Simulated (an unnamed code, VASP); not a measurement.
# Cross-check of Ge (Germanium) between VASP and the unnamed code, part 3 of 3

Aim: how closely do two programs agree when they are given the same cell, functional and k mesh? The structure shown is the end of the unnamed-code relaxation below.

VASP 6.6.1 and the unnamed code.

So far: Starting point; the unnamed code: relaxation, r2SCAN; VASP: single point, r2SCAN.

## 3. VASP: single point, r2SCAN (continued)

Level of this step: r2SCAN; plane waves and PAW (Ge_d) (VASP).

Numbers of over 12 decimals in the logs are rounded to 6 here.

Parts of OUTCAR (step 3):

```text
ion  position               nearest neighbor table
   1  0.502  0.502  0.502-   2 2.39   2 2.39   2 2.39   2 2.44
   2  0.748  0.748  0.748-   1 2.39   1 2.39   1 2.39   1 2.44

  LATTYP: Found a trigonal (rhomboedric) cell.
 ALAT       =     3.9987020210
 COS(alpha) =     0.5361273281

 Subroutine GETGRP returns: Found 12 space group operations
 (whereof  6 operations were pure point group operations)

The static configuration has the point symmetry C_3v.
 The point group associated with its full space group is D_3d.

   k-points           NKPTS =   1728   k-points in BZ     NKDIM =   1728   number of bands    NBANDS=     20

   dimension x,y,z NGX =    32 NGY =   32 NGZ =   32
   dimension x,y,z NGXF=    64 NGYF=   64 NGZF=   64

   ENCUT  =  550.0 eV  40.42 Ry    6.36 a.u.   7.65  7.65  7.65*2*pi/ulx,y,z

   NELECT =      28.0000    total number of electrons

 k-points in reciprocal lattice and weights: Points of the shifted mesh
   0.04166667  0.04166667  0.04166667       0.001
   0.04166667  0.04166667  0.12500000       0.001
   0.04166667  0.04166667  0.20833333       0.001
   0.04166667  0.04166667  0.29166667       0.001
   0.04166667  0.04166667  0.37500000       0.001
   0.04166667  0.04166667  0.45833333       0.001
   0.04166667  0.04166667  0.54166667       0.001
   0.04166667  0.04166667  0.62500000       0.001
   0.04166667  0.04166667  0.70833333       0.001
[...]
0.95833333  0.95833333  0.87500000       0.001
   0.95833333  0.95833333  0.95833333       0.001

 average (electrostatic) potential at core
       1 -78.9126       2 -78.9126

 E-fermi :   5.8006

 k-point     1 :       0.0417    0.0417    0.0417
  band No.  band energies     occupation
    ...
     10     -19.8619      2.00000
     11      -8.3626      2.00000
     12       4.4297      2.00000
     13       5.5609      2.00000
     14       5.5609      2.00000
     15       6.6221      0.00000
     16       8.0843      0.00000
     17       8.3951      0.00000
     18       8.3951      0.00000
     19      12.7862      0.00000
    ...

 k-point     2 :       0.0417    0.0417    0.1250
  band No.  band energies     occupation
    ...
     10     -19.8496      2.00000
     11      -8.2371      2.00000
     12       3.5349      2.00000
     13       4.6555      2.00000
     14       5.4441      2.00000
     15       7.1309      0.00000
     16       8.5184      0.00000
     17       8.5412      0.00000
     18       9.1152      0.00000
     19      13.3821      0.00000
    ...

 k-point     3 :       0.0417    0.0417    0.2083
  band No.  band energies     occupation
    ...
     10     -19.8401      2.00000
     11      -7.9215      2.00000
     12       1.9803      2.00000
     13       3.9780      2.00000
     14       5.0329      2.00000
     15       6.9746      0.00000
     16       9.0016      0.00000
     17       9.0738      0.00000
     18      10.6016      0.00000
     19      13.9791      0.00000
    ...

  Total        1.5853375      1.5853375      1.5853375     -0.7585619     -0.7585619     -0.7585619
  in kB       59.4914908     59.4914908     59.4914908    -28.4658491    -28.4658491    -28.4658491
  external PRESSURE =      59.4914908 kB  Pullay stress =       0.0000000 kB

  energy-cutoff  :      550.00
  volume of cell :       42.70
      direct lattice vectors                 reciprocal lattice vectors
     0.103124951  2.826568865  2.826568865    -0.186880159  0.180301994  0.180301994
     2.826568865  0.103124951  2.826568865     0.180301994 -0.186880159  0.180301994
     2.826568865  2.826568865  0.103124951     0.180301994  0.180301994 -0.186880159

 POSITION                                       TOTAL-FORCE (eV/Angst)
 -----------------------------------------------------------------------------------
      2.89205      2.89205      2.89205         0.001218      0.001218      0.001218
      4.30328      4.30328      4.30328        -0.001218     -0.001218     -0.001218
 -----------------------------------------------------------------------------------
    total drift:                               -0.000000     -0.000000     -0.000000

  FREE ENERGIE OF THE ION-ELECTRON SYSTEM (eV)
  ---------------------------------------------------
  free  energy   TOTEN  =       -27.6519986417 eV

  energy  without entropy=      -27.6519986417  energy(sigma->0) =      -27.65199864

 total charge
# of ion       s       p       d       tot
------------------------------------------
    1        1.102   1.354  10.033  12.488
    2        1.102   1.354  10.033  12.488
--------------------------------------------------
tot          2.203   2.707  20.066  24.977

[... 3 further parts left out ...]
```

The run ends at a pressure of 5.95 GPa, with forces up to 0.0021 eV/Å.

## 4. Differences

Known differences besides the potentials themselves: VASP keeps PBE cores, the unnamed code makes them for the functional; the cutoff is 500 eV in the unnamed code and 550 eV in VASP; the unnamed code's pressure holds a Pulay correction, VASP's none. Total energies have different zeros and are not compared.

Both answers:

| quantity | unnamed code | VASP | difference |
| --- | --- | --- | --- |
| pressure (GPa) | 5.69 | 5.95 | -0.26 |
| gap on the k mesh (eV) | 0.502 | 0.479 | +0.023 |

A gap on the mesh is an upper bound, since the band edges may lie between its points.

## 5. Outcome

- difference in gap on the k mesh (single point, r2SCAN): 0.023 eV

**Reading.** The difference in gap on the k mesh is 0.023 eV (single point, r2SCAN), within the 0.08 eV picked in this series as the mark of a large difference. Such differences can come from data sets, numerical settings and the points named under the comparisons, not from the functional's error against experiment.

Wall times of the underlying runs (r2SCAN, Ge, 2 atoms, k-mesh 12×12×12), on shared hosts:

| program | run | cutoff | hardware | wall time |
| --- | --- | --- | --- | --- |
| VASP | SCF | 550 eV | 2 MPI ranks of Intel Xeon Platinum 8488C (Sapphire Rapids) | not given |
| unnamed code | cell relaxation | 500 eV | 4 threads of Arm Neoverse V2 | 16 s |

[Lines on the potential files, build, host, timing and source positions are cut from VASP's logs without a mark.]

[Logs are printed without paths, hosts, clocks, repeated set-up lines and the standing remarks that a program may print on its own settings, such as how far it seeks lower states.]

[Hosts, paths, dates, database ids (printed as entryN), source tags and the programs' standing remarks are cut or masked in the printed files.]

[VASP runs that did not converge can be left out without a line of their own.]
